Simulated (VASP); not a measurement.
# SnTe: structure and properties in VASP, part 4 of 4

Aim: relax SnTe, then compute properties on the relaxed cell. The start is a cell from a database of measured crystal structures.

VASP 6.6.1, plane waves and PAW; the level of theory is named at each step.

So far, gap on the k-mesh (eV): step 3 (full relaxation (PBE + D3(BJ))) 0.662; step 6 (total and projected DOS (PBE + D3(BJ))) 0.425; step 8 (core levels (PBE + D3(BJ))) 0.662. The relaxed cell has a = 6.302 Å (conventional setting).

The database entry behind the starting cell differs from later determinations by our own check (about 0.3 % short), so it need not match the best structure at ambient conditions.

## 9. Band structure (PBE + D3(BJ) + SOC)

This step: PBE with D3(BJ), spin-orbit coupling; plane waves and PAW (Sn_d, Te) (VASP 6.6.1).

The mesh alone shows little of the dispersion and can miss band extrema, so KPOINTS_OPT adds a path through the symmetry points after the self-consistent cycle. Spin-orbit coupling needs spinors and the noncollinear program, where each band holds one electron.

INCAR reads:

```
SYSTEM = SnTe
PREC = Accurate
ENCUT = 400
EDIFF = 1E-06
NELM = 100
ISMEAR = 0
SIGMA = 0.05
LREAL = .FALSE.
ALGO = Normal
GGA = PE
IVDW = 12
LNONCOLLINEAR = .TRUE.
MAGMOM = 0 0 0 0 0 0
NBANDS = 32
GGA_COMPAT = .FALSE.
LASPH = .TRUE.
LSORBIT = .TRUE.
LORBIT = 11
LWAVE = .FALSE.
LCHARG = .FALSE.
KPAR = 2
```

POSCAR reads:

```
SnTe
1.0
    0.0000000000      3.1508500000      3.1508500000
    3.1508500000      0.0000000000      3.1508500000
    3.1508500000      3.1508500000      0.0000000000
Sn Te
1 1
Direct
    0.0000000000      0.0000000000      0.0000000000
    0.5000000000      0.5000000000      0.5000000000
```

KPOINTS reads:

```
Automatic mesh
0
Gamma
6 6 6
0 0 0
```

KPOINTS_OPT reads:

```
Line mode
16
Line-mode
Reciprocal
  0.00000000   0.00000000   0.00000000 GAMMA
  0.50000000   0.00000000   0.50000000 X

  0.50000000   0.00000000   0.50000000 X
  0.50000000   0.25000000   0.75000000 W

  0.50000000   0.25000000   0.75000000 W
  0.37500000   0.37500000   0.75000000 K

  0.37500000   0.37500000   0.75000000 K
  0.00000000   0.00000000   0.00000000 GAMMA

  0.00000000   0.00000000   0.00000000 GAMMA
  0.50000000   0.50000000   0.50000000 L

  0.50000000   0.50000000   0.50000000 L
  0.62500000   0.25000000   0.62500000 U

  0.62500000   0.25000000   0.62500000 U
  0.50000000   0.25000000   0.75000000 W

  0.50000000   0.25000000   0.75000000 W
  0.50000000   0.50000000   0.50000000 L

  0.50000000   0.50000000   0.50000000 L
  0.37500000   0.37500000   0.75000000 K

  0.62500000   0.25000000   0.62500000 U
  0.50000000   0.00000000   0.50000000 X
```

PAW data sets: Sn_d and Te (PBE family, release 64).

Run with:

```
$ mpirun -np 2 vasp_ncl
```

The program printed:

```text
[... set-up lines as in an earlier step ...]
 entering main loop
       N       E                     dE             d eps       ncg     rms          rms(c)
DAV:   1     0.158017930520E+03    0.15802E+03   -0.78737E+03  1064   0.125E+03
DAV:   2     0.126995599477E+02   -0.14532E+03   -0.13984E+03  1064   0.373E+02
DAV:   3    -0.689440201079E+01   -0.19594E+02   -0.19293E+02  1288   0.124E+02
DAV:   4    -0.770846522421E+01   -0.81406E+00   -0.81296E+00  1168   0.274E+01
DAV:   5    -0.774049849354E+01   -0.32033E-01   -0.32032E-01  1536   0.536E+00    0.559E+00
DAV:   6    -0.768920900645E+01    0.51289E-01   -0.99618E-02  1312   0.254E+00    0.357E+00
DAV:   7    -0.768950351292E+01   -0.29451E-03   -0.38261E-02  1376   0.995E-01    0.183E+00
DAV:   8    -0.769087632985E+01   -0.13728E-02   -0.20983E-03  1168   0.303E-01    0.430E-01
DAV:   9    -0.769077844428E+01    0.97886E-04   -0.12629E-03  1360   0.315E-01    0.142E-01
DAV:  10    -0.769089100583E+01   -0.11256E-03   -0.20013E-04  1168   0.888E-02    0.323E-02
DAV:  11    -0.769089946985E+01   -0.84640E-05   -0.10037E-05  1312   0.275E-02    0.160E-02
DAV:  12    -0.769090377377E+01   -0.43039E-05   -0.60416E-06   992   0.134E-02    0.125E-02
DAV:  13    -0.769090459552E+01   -0.82175E-06   -0.53787E-07   776   0.879E-03
   1 F= -.84927379E+01 E0= -.84927371E+01  d E =-.166799E-05  mag=    -0.0000     0.0000    -0.0000
 Start KPOINTS_OPT (optional k-point list driver)
k-point batch [1-16\160]
       N       E                     dE             ncg
DAV:   1     0.581417602555E+03   -0.33490E+04     1104
DAV:   2    -0.180782396342E+04   -0.23892E+04     1056
DAV:   3    -0.212685120889E+04   -0.31903E+03     1296
DAV:   4    -0.213991078742E+04   -0.13060E+02     1200
DAV:   5    -0.214042104830E+04   -0.51026E+00     1536
DAV:   6    -0.214042731823E+04   -0.62699E-02     1336
DAV:   7    -0.214042746841E+04   -0.15018E-03     1568
DAV:   8    -0.214042747086E+04   -0.24542E-05     1144
DAV:   9    -0.214042747096E+04   -0.95481E-07      816
[...]
k-point batch [145-160\160]
       N       E                     dE             ncg
DAV:   1     0.436045821532E+03   -0.83956E+04     1080
DAV:   2    -0.194433394852E+04   -0.23804E+04     1024
DAV:   3    -0.224030187852E+04   -0.29597E+03     1328
DAV:   4    -0.225158260831E+04   -0.11281E+02     1168
DAV:   5    -0.225206423671E+04   -0.48163E+00     1584
DAV:   6    -0.225206898641E+04   -0.47497E-02     1296
DAV:   7    -0.225206922406E+04   -0.23766E-03     1592
DAV:   8    -0.225206922755E+04   -0.34921E-05     1056
DAV:   9    -0.225206922783E+04   -0.28019E-06      832
```

Run time: 81 s. Hardware: 2 MPI ranks of Intel Xeon 6975P-C (Granite Rapids), shared host; peak memory 0.58 GiB; 2.5 min of CPU time.

Parts of OUTCAR (step 9):

```text
   k-points           NKPTS =     16   k-points in BZ     NKDIM =     16   number of bands    NBANDS=     32

   NELECT =      20.0000    total number of electrons

 E-fermi :   6.9710

 k-point     1 :       0.0000    0.0000    0.0000
  band No.  band energies     occupation
    ...
     16       4.2574      1.00000
     17       5.0714      1.00000
     18       5.0714      1.00000
     19       5.0714      1.00000
     20       5.0714      1.00000
     21       9.7498      0.00000
     22       9.7498      0.00000
     23      10.5701      0.00000
     24      10.5701      0.00000
     25      10.5701      0.00000
    ...

 Edisp (eV)   -0.80183

  Total       0.03150     0.03150     0.03150     0.00000     0.00000    -0.00000
  in kB       0.80678     0.80678     0.80678     0.00000     0.00000    -0.00000
  external pressure =        0.81 kB  Pullay stress =        0.00 kB

 POSITION                                       TOTAL-FORCE (eV/Angst)
 -----------------------------------------------------------------------------------
      0.00000      0.00000      0.00000        -0.000000     -0.000000     -0.000000
      3.15085      3.15085      3.15085         0.000000      0.000000      0.000000
 -----------------------------------------------------------------------------------
    total drift:                               -0.000000      0.000000      0.000000

  FREE ENERGIE OF THE ION-ELECTRON SYSTEM (eV)
  ---------------------------------------------------
  free  energy   TOTEN  =        -8.4927378915 eV

  energy  without entropy=       -8.4927362235  energy(sigma->0) =       -8.49273706

 Spin-Orbit-Coupling matrix elements
 Ion:    1  E_soc:     -0.0992330
 Ion:    2  E_soc:     -0.2015121

 magnetization (x)
# of ion       s       p       d       tot
------------------------------------------
    1        0.000   0.000  -0.000   0.000
    2       -0.000  -0.000   0.000  -0.000
--------------------------------------------------
tot         -0.000  -0.000  -0.000  -0.000

 magnetization (y)
# of ion       s       p       d       tot
------------------------------------------
    1        0.000  -0.000   0.000   0.000
    2        0.000  -0.000   0.000  -0.000
--------------------------------------------------
tot          0.000  -0.000   0.000   0.000

 magnetization (z)
# of ion       s       p       d       tot
------------------------------------------
    1        0.000   0.000   0.000   0.000
    2        0.000   0.000   0.000   0.000
--------------------------------------------------
tot          0.000   0.000   0.000   0.000

[... 6 parts as in an earlier step ...]

[... 10 further parts left out ...]
```

LASPH is switched on together with spin-orbit coupling, so the change from the scalar run holds both.

Numbers from this step:

- SCF cycles: 13
- bands: 32
- irreducible k-points: 16
- free energy (TOTEN): -8.493 eV
- Fermi energy: 6.971 eV
- pressure: 0.08068 GPa
- least gap on mesh and path: 0.1902 eV
- least direct gap on mesh and path: 0.2538 eV
- valence top at k: 0.5, 0.5, 0.5
- conduction bottom at k: 0.5083, 0.4833, 0.5083
- least direct gap at k: 0.5, 0, 0

On-site spin-orbit energy by atom:

```
atom  on-site spin-orbit energy (eV)
 Sn1                          -0.099
 Te2                          -0.202
```

The electronic bands at the labelled points (eV, zero at the valence-band top; v1 is the highest filled band, c1 the lowest empty one):

```
          point     v4     v3     v2     v1    c1    c2    c3    c4
              Γ  -1.77  -1.77  -1.77  -1.77  2.91  2.91  3.73  3.73
0.53 of the way  -2.81  -2.81  -2.26  -2.26  2.50  2.50  3.00  3.00
              X  -3.86  -3.86  -3.43  -3.43  2.28  2.28  4.66  4.66
0.47 of the way  -4.01  -4.01  -2.57  -2.57  2.94  2.94  3.28  3.28
              W  -4.66  -4.66  -0.72  -0.72  0.94  0.94  4.62  4.62
0.53 of the way  -4.01  -4.01  -1.61  -1.61  1.86  1.86  3.91  3.91
              K  -3.21  -3.21  -2.55  -2.55  2.92  2.92  3.37  3.37
0.47 of the way  -1.57  -1.57  -0.20  -0.20  0.58  0.58  0.91  0.91
              Γ  -1.77  -1.77  -1.77  -1.77  2.91  2.91  3.73  3.73
0.53 of the way  -1.66  -1.66  -0.71  -0.71  1.20  1.20  1.73  1.73
              L  -1.45  -1.45   0.00   0.00  0.25  0.25  0.42  0.42
0.47 of the way  -2.38  -2.38  -1.42  -1.42  1.33  1.33  1.71  1.71
              U  -3.21  -3.21  -2.55  -2.55  2.92  2.92  3.37  3.37
0.53 of the way  -4.13  -4.13  -1.44  -1.44  1.69  1.69  3.99  3.99
              W  -4.66  -4.66  -0.72  -0.72  0.94  0.94  4.62  4.62
0.47 of the way  -3.42  -3.42  -0.83  -0.83  0.64  0.64  3.26  3.26
              L  -1.45  -1.45   0.00   0.00  0.25  0.25  0.42  0.42
0.53 of the way  -2.51  -2.51  -1.60  -1.60  1.55  1.55  1.97  1.97
              K  -3.21  -3.21  -2.55  -2.55  2.92  2.92  3.37  3.37
      jump to U  -3.21  -3.21  -2.55  -2.55  2.92  2.92  3.37  3.37
0.47 of the way  -3.62  -3.62  -3.15  -3.15  2.73  2.73  4.09  4.09
              X  -3.86  -3.86  -3.43  -3.43  2.28  2.28  4.66  4.66
```

Of the projections kept (Sn, Te), the largest for each band there; the rest of the weight can lie on other orbitals:

```
point       v4       v3       v2       v1       c1       c2       c3       c4
    Γ  Te 0.75  Te 0.75  Te 0.75  Te 0.75  Sn 0.77  Sn 0.77  Sn 0.76  Sn 0.76
    X  Te 0.66  Te 0.66  Te 0.65  Te 0.65  Sn 0.53  Sn 0.53  Sn 0.60  Sn 0.60
    W  Te 0.59  Te 0.59  Te 0.74  Te 0.74  Sn 0.85  Sn 0.85  Te 0.76  Te 0.76
    K  Te 0.67  Te 0.67  Sn 0.50  Sn 0.50  Sn 0.56  Sn 0.56  Te 0.52  Te 0.52
    Γ  Te 0.75  Te 0.75  Te 0.75  Te 0.75  Sn 0.77  Sn 0.77  Sn 0.76  Sn 0.76
    L  Te 0.93  Te 0.93  Sn 0.74  Sn 0.74  Sn 0.51  Sn 0.51  Sn 0.84  Sn 0.84
```

The gap moves by +0.13 eV against PBE with D3(BJ), which ran on another mesh.

## 10. What came out

| Quantity | Value |
| --- | --- |
| relaxed volume | 31.28 Å³/atom |
| relaxed conventional cell a, b, c | 6.302, 6.302, 6.302 Å |
| space group after relaxing, within 0.02 Å | Fm-3m (No. 225) |
| band gap | 0.0588 eV, indirect (least direct gap of that run 0.0954 eV) |
| gap among the points of the DOS mesh alone, an upper bound | 0.425 eV |
| highest zone-centre mode | 30.2 cm⁻¹ |
| shallowest level of the frozen cores | Te2 4d, 36.8 eV deep |
| band gap (PBE + D3(BJ) + SOC) | 0.190 eV, indirect (least direct gap of that run 0.254 eV) |

What this shows: With PBE + D3(BJ), SnTe relaxes to 31.28 Å³/atom in space group Fm-3m (held by the symmetry of the run) and has an indirect gap of 0.0588 eV. Against the listed cell the volume lies under 0.05 %. Bands along the symmetry lines (PBE + D3(BJ)): The path shows an indirect gap of 0.06 eV (valence top at L, conduction bottom between L and U). The least direct gap is 0.10 eV. Zone-centre phonons (PBE + D3(BJ)): The highest mode in this list at Γ, 30.2 cm⁻¹, has its largest share on Sn (50 % of the kinetic energy). Band structure (PBE + D3(BJ) + SOC): On this path the gap is indirect, 0.19 eV, with the valence top at L and the conduction bottom between L and U. The least direct gap is 0.25 eV. LASPH was switched on together with spin-orbit coupling, so shifts put down to the coupling hold both changes. Semilocal functionals usually underestimate gaps. Modes at Γ alone can't show that the crystal is stable at other wave vectors, and the LO-TO splitting is not included. No search among competing phases was made, and a listed structure need not be the one stable at ambient conditions. All values are for a static lattice at zero temperature.

[Lines on the potential files, build, host, timing and source positions are cut from VASP's logs without a mark.]

[Logs are printed without paths, hosts, clocks, repeated set-up lines and the standing remarks that a program may print on its own settings, such as how far it seeks lower states.]

[Hosts, paths, dates, database ids (printed as entryN), source tags and the programs' standing remarks are cut or masked in the printed files.]

[A measured line is paired with the nearest computed mode of its activity, which favours agreement.]

[In band tables of VASP the shares of atoms and orbitals are scaled to a sum of 1 inside the atoms' spheres.]
